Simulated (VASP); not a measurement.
## CrCuO4: structure and properties in VASP

Aim: relax CrCuO4 with PBEsol + D3(BJ) + U, compute its properties on that cell and hold them against experiment. The steps: first try, relaxing cell and atoms (PBEsol + D3(BJ) + U), second relaxation, single point with fields (PBEsol + D3(BJ) + U), band structure (PBEsol + D3(BJ) + U), density of states (PBEsol + D3(BJ) + U), vibrations at Γ (PBEsol + D3(BJ) + U), independent-particle dielectric function (PBEsol + D3(BJ) + U) and field gradients at the nuclei (PBEsol + D3(BJ) + U). Left out of this account: 1 further run (relaxation: it shows nothing beyond the runs told). The start is a computed cell from the Materials Project.

Program: VASP 6.6.1. Level of theory: PBEsol with D3(BJ), DFT+U (Cr d 4 eV, Cu d 4 eV), spin-polarised from a ferromagnetic start; plane waves and PAW (Cr_pv, Cu, O). Results are calculated unless marked as measured.

**What experiment says.**

For CuCrO4, CrVO4 structure type, orthorhombic (polycrystalline, from solution, annealed at 150 C in air, 300 K), “Quasi-one-dimensional antiferromagnetism and multiferroicity in CuCrO4” (2011, arxiv:1106.0662) gives, by x-ray powder diffraction, Rietveld: lattice constant a (a, Cmcm setting) 5.4388 ± 0.0005 Å; lattice constant b (b, Cmcm setting) 8.9723 ± 0.0008 Å; lattice constant c (c, Cmcm setting) 5.8904 ± 0.0006 Å.

## Step 1: The structure

It takes space group Cmcm (No. 63, orthorhombic). The conventional cell has a = 5.483 Å, b = 9.014 Å, c = 5.958 Å, α = 90.00°, β = 90.00°, γ = 90.00°. Nearest to Cr lie 4 O at 1.61 to 1.76 Å. Cu has 6 O at 1.98 to 2.38 Å nearest. Nearest to O lie 1 Cr at 1.76 Å and 2 Cu at 1.98 Å. Nearest to O lie 1 Cr at 1.61 Å and 1 Cu at 2.38 Å. Farther neighbours and most contacts between anions are not listed.

## Step 2: First try

This run is made with a changed input; what comes of it follows.

INCAR

```
SYSTEM = CrCuO4
PREC = Normal
ENCUT = 220
EDIFF = 1E-06
NELM = 77
ISMEAR = 0
SIGMA = 0.05
LREAL = .FALSE.
ALGO = Normal
GGA = PS
IVDW = 12
NBANDS = 70
ISPIN = 2
MAGMOM = 3 3 0.6 0.6 0 0 0 0 0 0 0 0
LDAU = .TRUE.
LDAUTYPE = 2
LDAUL = 2 2 -1
LDAUU = 4 4 0
LDAUJ = 0 0 0
LDAUPRINT = 1
LASPH = .TRUE.
LMAXMIX = 4
LORBIT = 11
LWAVE = .FALSE.
LCHARG = .FALSE.
KPAR = 8
IBRION = 2
NSW = 30
ISIF = 3
EDIFFG = -0.01
```

POSCAR

```
CrCuO4
1.0
    2.7415770000     -4.5070910000      0.0000000000
    2.7415770000      4.5070910000      0.0000000000
    0.0000000000      0.0000000000      5.9575430000
Cr Cu O
2 2 8
Direct
    0.6325520000      0.3674480000      0.2500000000
    0.3674480000      0.6325520000      0.7500000000
    0.0000000000      0.0000000000      0.5000000000
    0.0000000000      0.0000000000      0.0000000000
    0.7414980000      0.7854460000      0.7500000000
    0.2585020000      0.2145540000      0.2500000000
    0.7854460000      0.7414980000      0.2500000000
    0.2145540000      0.2585020000      0.7500000000
    0.2627300000      0.7372700000      0.9695460000
    0.7372700000      0.2627300000      0.4695460000
    0.2627300000      0.7372700000      0.5304540000
    0.7372700000      0.2627300000      0.0304540000
```

KPOINTS

```
Automatic mesh
0
Gamma
5 5 4
0 0 0
```

PAW data sets: Cr_pv, Cu and O (PBE family, release 64).

The run is started by

```
$ mpirun -np 8 vasp_std
```

The program printed:

```text
[banner, memory and clock lines left out]
running    8 mpi-ranks, on    1 nodes
[...]
|                                                                             |
|           W    W    AA    RRRRR   N    N  II  N    N   GGGG   !!!           |
|           W    W   A  A   R    R  NN   N  II  NN   N  G    G  !!!           |
|           W    W  A    A  R    R  N N  N  II  N N  N  G       !!!           |
|           W WW W  AAAAAA  RRRRR   N  N N  II  N  N N  G  GGG   !            |
|           WW  WW  A    A  R   R   N   NN  II  N   NN  G    G                |
|           W    W  A    A  R    R  N    N  II  N    N   GGGG   !!!           |
|                                                                             |
|     For optimal performance we recommend to set                             |
|       NCORE = 2 up to number-of-cores-per-socket                            |
|     NCORE specifies how many cores store one orbital (NPAR=cpu/NCORE).      |
|     This setting can greatly improve the performance of VASP for DFT.       |
|     The default, NCORE=1 might be grossly inefficient on modern             |
|     multi-core architectures or massively parallel machines. Do your        |
|     Unfortunately you need to use the default for GW and RPA                |
|     calculations (for HF NCORE is supported but not extensively tested      |
|     yet).                                                                   |
|                                                                             |

|                                                                             |
|               ----> ADVICE to this user running VASP <----                  |
|                                                                             |
|     You enforced a specific xc type in the INCAR file but a different       |
|     [... a line on the potential file left out ...]
|     I HOPE YOU KNOW WHAT YOU ARE DOING!                                     |
|                                                                             |

 LDA part: xc-table for (Slater+PW92), standard interpolation
 POSCAR, INCAR and KPOINTS ok, starting setup
[...]
entering main loop
       N       E                     dE             d eps       ncg     rms          rms(c)
DAV:   1     0.720805262405E+03    0.72081E+03   -0.29298E+04  8276   0.806E+02
DAV:   2    -0.526463677975E+01   -0.72607E+03   -0.65966E+03  8118   0.298E+02
DAV:   3    -0.895444837211E+02   -0.84280E+02   -0.80962E+02  8468   0.111E+02
DAV:   4    -0.919836512882E+02   -0.24392E+01   -0.24243E+01  8720   0.204E+01
[...]
DAV:  17    -0.741404129842E+02   -0.12357E-04   -0.14538E-05 10418   0.333E-02    0.135E-02
DAV:  18    -0.741404148674E+02   -0.18832E-05   -0.67037E-06  8434   0.170E-02    0.115E-02
DAV:  19    -0.741404150655E+02   -0.19814E-06   -0.91154E-07  4588   0.119E-02
   1 F= -.75953655E+02 E0= -.75953655E+02  d E =-.759537E+02  mag=     2.0000
[...]
|                                                                             |
|     EEEEEEE  RRRRRR   RRRRRR   OOOOOOO  RRRRRR      ###     ###     ###     |
|     E        R     R  R     R  O     O  R     R     ###     ###     ###     |
|     E        R     R  R     R  O     O  R     R     ###     ###     ###     |
|     EEEEE    RRRRRR   RRRRRR   O     O  RRRRRR       #       #       #      |
|     E        R   R    R   R    O     O  R   R                               |
|     E        R    R   R    R   O     O  R    R      ###     ###     ###     |
|     EEEEEEE  R     R  R     R  OOOOOOO  R     R     ###     ###     ###     |
|                                                                             |
|     Orbital orthonormalization failed in the inversion of matrix            |
|     LAPACK: Routine ZPOTRF failed! kpoint: 1 spin: 1                        |
|                                                                             |
|     Possible solutions for this issue are:                                  |
|     - Please check whether the atoms are too close to each other.           |
|     - Decreasing POTIM might help during relaxations or MDs.                |
|     - Deleting CHGCAR or WAVECAR if incompatible with the structure.        |
|     - Try calculating without symmetrizing (ISYM = 0 or ISYM = -1).         |
|     - As last resort: using a different PAW for some of the atoms.          |
|                                                                             |
|       ---->  I REFUSE TO CONTINUE WITH THIS SICK JOB ... BYE!!! <----       |
|                                                                             |

Abort(1) on node <host> (rank 3 in comm 0): application called MPI_Abort(MPI_COMM_WORLD, 1) - process 3
```

The job ended after 59 s (8 MPI ranks of AMD EPYC 7R43, shared host).

Lines that name or quote the potential files are left out of all logs, and their timing lines are given in words.

The run ended with an error.

VASP's message: “Orbital orthonormalization failed in the inversion of matrix LAPACK: Routine ZPOTRF failed! kpoint: 1 spin: 1”. No number of this run is used.

The fault in the input: cell relaxed at a low cutoff (ENCUT = 220 and PREC = "Normal"). Relax cells at about 1.3 times the default cutoff with PREC = Accurate.

## Step 3: Relaxing cell and atoms (PBEsol + D3(BJ) + U)

Properties are meant for the cell that this level of theory prefers, so cell and atoms are relaxed first (ISIF = 3) until forces and stress are small; EDIFFG sets the threshold.

INCAR, as its differences from that of step 2:

```diff
@@ -1,6 +1,6 @@
 SYSTEM = CrCuO4
-PREC = Normal
-ENCUT = 220
+PREC = Accurate
+ENCUT = 520
 EDIFF = 1E-06
-NELM = 77
+NELM = 100
 ISMEAR = 0
@@ -27,3 +27,3 @@
 IBRION = 2
-NSW = 30
+NSW = 60
 ISIF = 3
```

POSCAR is that of step 2.

KPOINTS is that of step 2.

The run is started by

```
$ mpirun -np 8 vasp_std
```

The program printed:

```text
[banner, memory and clock lines left out]
running    8 mpi-ranks, on    1 nodes
 distrk:  each k-point on    1 cores,    8 groups
 distr:  one band on    1 cores,    1 groups

 POSCAR found type information on POSCAR CrCuO
 POSCAR found :  3 types and      12 ions
 [... a notice as in an earlier step ...]

 [... a notice as in an earlier step ...]

 LDA part: xc-table for (Slater+PW92), standard interpolation
 POSCAR, INCAR and KPOINTS ok, starting setup
 FFT: planning ... GRIDC
 FFT: planning ... GRID_SOFT
 FFT: planning ... GRID
 WAVECAR not read
 entering main loop
       N       E                     dE             d eps       ncg     rms          rms(c)
DAV:   1     0.130059014765E+04    0.13006E+04   -0.45102E+04  7748   0.166E+03
DAV:   2     0.132476112415E+03   -0.11681E+04   -0.10380E+04  8036   0.480E+02
DAV:   3    -0.849906399666E+02   -0.21747E+03   -0.19932E+03  7968   0.204E+02
DAV:   4    -0.100282132693E+03   -0.15291E+02   -0.14935E+02  9792   0.586E+01
DAV:   5    -0.100888408453E+03   -0.60628E+00   -0.60427E+00  9640   0.124E+01    0.708E+01
DAV:   6    -0.117060151576E+03   -0.16172E+02   -0.12117E+02 10820   0.133E+02    0.700E+02
DAV:   7    -0.111646104968E+03    0.54140E+01   -0.54578E+01  9204   0.299E+01    0.141E+03
DAV:   8    -0.107945766876E+03    0.37003E+01   -0.43012E+00 10114   0.679E+00    0.148E+03
DAV:   9    -0.773011786037E+02    0.30645E+02   -0.22600E+02  9394   0.947E+01    0.697E+01
DAV:  10    -0.742996499056E+02    0.30015E+01   -0.15199E+01 11050   0.710E+01    0.696E+01
DAV:  11    -0.746999112139E+02   -0.40026E+00   -0.28178E+00 11714   0.243E+01    0.590E+01
DAV:  12    -0.745693571214E+02    0.13055E+00   -0.46129E-01 11540   0.124E+01    0.466E+01
DAV:  13    -0.745403714830E+02    0.28986E-01   -0.20658E-01 11248   0.814E+00    0.326E+01
DAV:  14    -0.745441365630E+02   -0.37651E-02   -0.52889E-02 10868   0.173E+00    0.208E+01
DAV:  15    -0.745455325276E+02   -0.13960E-02   -0.72283E-03 11184   0.167E+00    0.173E+01
DAV:  16    -0.745467806849E+02   -0.12482E-02   -0.41944E-03 11300   0.757E-01    0.985E+00
DAV:  17    -0.745473148314E+02   -0.53415E-03   -0.22401E-03  9812   0.253E-01    0.809E+00
DAV:  18    -0.745474833316E+02   -0.16850E-03   -0.46552E-04 11230   0.163E-01    0.807E+00
DAV:  19    -0.745474547889E+02    0.28543E-04   -0.14709E-04 11894   0.193E-01    0.796E+00
DAV:  20    -0.745474997451E+02   -0.44956E-04   -0.44283E-05 11010   0.524E-02    0.808E+00
DAV:  21    -0.745474894671E+02    0.10278E-04   -0.35623E-06  7904   0.293E-02    0.815E+00
DAV:  22    -0.745475068151E+02   -0.17348E-04   -0.34539E-06  6454   0.932E-03    0.824E+00
DAV:  23    -0.745474932794E+02    0.13536E-04   -0.11309E-06  4744   0.130E-02    0.806E+00
DAV:  24    -0.745473143073E+02    0.17897E-03   -0.28658E-05 11882   0.431E-02    0.678E+00
DAV:  25    -0.745469866231E+02    0.32768E-03   -0.32067E-05 10364   0.966E-02    0.399E+00
DAV:  26    -0.745468660055E+02    0.12062E-03   -0.33965E-05 11382   0.687E-02    0.201E+00
DAV:  27    -0.745468264639E+02    0.39542E-04   -0.22025E-05 10888   0.455E-02    0.581E-01
DAV:  28    -0.745468235138E+02    0.29502E-05   -0.12178E-05 10676   0.221E-02    0.959E-02
DAV:  29    -0.745468236679E+02   -0.15411E-06   -0.23518E-06  5914   0.115E-02
   1 F= -.76360063E+02 E0= -.76360063E+02  d E =-.763601E+02  mag=     2.0000
 curvature:   0.00 expect dE= 0.000E+00 dE for cont linesearch  0.000E+00
 trial: gam= 0.00000 g(F)=  0.196E+00 g(S)=  0.841E+00 ort = 0.000E+00 (trialstep = 0.100E+01)
 search vector abs. value=  0.104E+01
 bond charge predicted
       N       E                     dE             d eps       ncg     rms          rms(c)
DAV:   1    -0.821795954687E+02   -0.76328E+01   -0.22989E+02 10078   0.150E+02    0.380E+01
DAV:   2    -0.761359034549E+02    0.60437E+01   -0.33980E+01  9456   0.860E+01    0.149E+01
DAV:   3    -0.757117180936E+02    0.42419E+00   -0.10563E+01  9066   0.456E+01    0.225E+01
DAV:   4    -0.738310241614E+02    0.18807E+01   -0.38845E+00 11106   0.310E+01    0.532E+00
DAV:   5    -0.736808817362E+02    0.15014E+00   -0.56419E-01 11578   0.170E+01    0.230E+00
DAV:   6    -0.736581866871E+02    0.22695E-01   -0.27793E-01 11790   0.603E+00    0.969E-01
DAV:   7    -0.736549109814E+02    0.32757E-02   -0.44599E-02 11544   0.319E+00    0.704E-01
DAV:   8    -0.736505152367E+02    0.43957E-02   -0.13781E-02 10826   0.851E-01    0.191E-01
DAV:   9    -0.736505762230E+02   -0.60986E-04   -0.24484E-03 11132   0.378E-01    0.919E-02
DAV:  10    -0.736505807929E+02   -0.45699E-05   -0.15145E-04 10972   0.107E-01    0.550E-02
DAV:  11    -0.736505821490E+02   -0.13562E-05   -0.68976E-05 11096   0.148E-01    0.324E-02
DAV:  12    -0.736505782328E+02    0.39162E-05   -0.15607E-05 10936   0.256E-02    0.166E-02
DAV:  13    -0.736505776312E+02    0.60157E-06   -0.24599E-06  5916   0.115E-02
   2 F= -.75657428E+02 E0= -.75657428E+02  d E =0.702635E+00  mag=     2.0000
[... from here on, the cycles between the ionic steps are left out ...]
   3 F= -.76536536E+02 E0= -.76536536E+02  d E =-.176473E+00  mag=     2.0000
   4 F= -.76516713E+02 E0= -.76516713E+02  d E =0.198231E-01  mag=     2.0000
   5 F= -.76585720E+02 E0= -.76585720E+02  d E =-.491842E-01  mag=     2.0000
   6 F= -.76619279E+02 E0= -.76619279E+02  d E =-.335587E-01  mag=     2.0000
   7 F= -.76619289E+02 E0= -.76619289E+02  d E =-.335686E-01  mag=     2.0000
   8 F= -.76630977E+02 E0= -.76630977E+02  d E =-.116886E-01  mag=     2.0000
   9 F= -.76632097E+02 E0= -.76632097E+02  d E =-.128086E-01  mag=     2.0000
  10 F= -.76638219E+02 E0= -.76638219E+02  d E =-.612181E-02  mag=     2.0000
  11 F= -.76642217E+02 E0= -.76642217E+02  d E =-.101194E-01  mag=     2.0000
  12 F= -.76642242E+02 E0= -.76642242E+02  d E =-.101446E-01  mag=     2.0000
  13 F= -.76643999E+02 E0= -.76643999E+02  d E =-.175707E-02  mag=     2.0000
  14 F= -.76644562E+02 E0= -.76644562E+02  d E =-.231968E-02  mag=     2.0000
  15 F= -.76644615E+02 E0= -.76644615E+02  d E =-.237264E-02  mag=     2.0000
  16 F= -.76645424E+02 E0= -.76645424E+02  d E =-.809686E-03  mag=     2.0000
  17 F= -.76646188E+02 E0= -.76646188E+02  d E =-.157357E-02  mag=     2.0000
  18 F= -.76646741E+02 E0= -.76646741E+02  d E =-.552593E-03  mag=     2.0000
  19 F= -.76646755E+02 E0= -.76646755E+02  d E =-.566287E-03  mag=     2.0000
  20 F= -.76646855E+02 E0= -.76646855E+02  d E =-.999877E-04  mag=     2.0000
  21 F= -.76646938E+02 E0= -.76646938E+02  d E =-.183083E-03  mag=     2.0000
  22 F= -.76647008E+02 E0= -.76647008E+02  d E =-.705998E-04  mag=     2.0000
  23 F= -.76647157E+02 E0= -.76647157E+02  d E =-.219386E-03  mag=     2.0000
  24 F= -.76647384E+02 E0= -.76647384E+02  d E =-.446760E-03  mag=     2.0000
  25 F= -.76647557E+02 E0= -.76647557E+02  d E =-.619848E-03  mag=     2.0000
  26 F= -.76647706E+02 E0= -.76647706E+02  d E =-.148108E-03  mag=     2.0000
  27 F= -.76647712E+02 E0= -.76647712E+02  d E =-.154789E-03  mag=     2.0000
  28 F= -.76647719E+02 E0= -.76647719E+02  d E =-.161245E-03  mag=     2.0000
  29 F= -.76647720E+02 E0= -.76647720E+02  d E =-.162077E-03  mag=     2.0000
  30 F= -.76647832E+02 E0= -.76647832E+02  d E =-.112637E-03  mag=     2.0000
  31 F= -.76647862E+02 E0= -.76647862E+02  d E =-.142141E-03  mag=     2.0000
  32 F= -.76647920E+02 E0= -.76647920E+02  d E =-.583817E-04  mag=     2.0000
  33 F= -.76647924E+02 E0= -.76647924E+02  d E =-.618165E-04  mag=     2.0000
  34 F= -.76647922E+02 E0= -.76647922E+02  d E =-.606350E-04  mag=     2.0000
  35 F= -.76647961E+02 E0= -.76647961E+02  d E =-.383430E-04  mag=     2.0000
  36 F= -.76647988E+02 E0= -.76647988E+02  d E =-.657198E-04  mag=     2.0000
  37 F= -.76648017E+02 E0= -.76648017E+02  d E =-.286157E-04  mag=     2.0000
 trial-energy change:   -0.000029  1 .order   -0.000029   -0.000036   -0.000022
 step:   0.3064(harm=  0.3064)  dis= 0.00125  next Energy=   -76.648035 (dE=-0.474E-04)
 bond charge predicted
       N       E                     dE             d eps       ncg     rms          rms(c)
DAV:   1    -0.746865150788E+02    0.21003E-03   -0.72088E-03 10378   0.995E-01    0.445E-02
DAV:   2    -0.746865898258E+02   -0.74747E-04   -0.10291E-03  7936   0.195E-01    0.353E-02
DAV:   3    -0.746865904977E+02   -0.67196E-06   -0.52022E-05  9572   0.730E-02    0.334E-02
DAV:   4    -0.746865833247E+02    0.71730E-05   -0.13482E-05 10342   0.502E-02    0.963E-03
DAV:   5    -0.746865824508E+02    0.87388E-06   -0.11744E-06  5352   0.147E-02
  38 F= -.76648035E+02 E0= -.76648035E+02  d E =-.472884E-04  mag=     2.0000
 curvature:  -0.66 expect dE=-0.153E-04 dE for cont linesearch -0.109E-06
 trial: gam= 0.06680 g(F)=  0.187E-04 g(S)=  0.451E-05 ort = 0.148E-04 (trialstep = 0.155E+00)
 search vector abs. value=  0.311E-04
 reached required accuracy - stopping structural energy minimisation
```

It took 45 min on 8 MPI ranks; peak memory 5.1 GiB; 5.9 h of CPU time.

(Part 1 of 10 ends here.)

[Lines on the potential files, build, host, timing and source positions are cut from VASP's logs without a mark.]

[Logs are printed without paths, hosts, clocks, repeated set-up lines and the standing remarks that a program may print on its own settings, such as how far it seeks lower states.]

[Hosts, paths, dates, database ids (printed as entryN), source tags and the programs' standing remarks are cut or masked in the printed files.]

[A measured line is paired with the nearest computed mode of its activity, which favours agreement.]

[In band tables of VASP the shares of atoms and orbitals are scaled to a sum of 1 inside the atoms' spheres.]
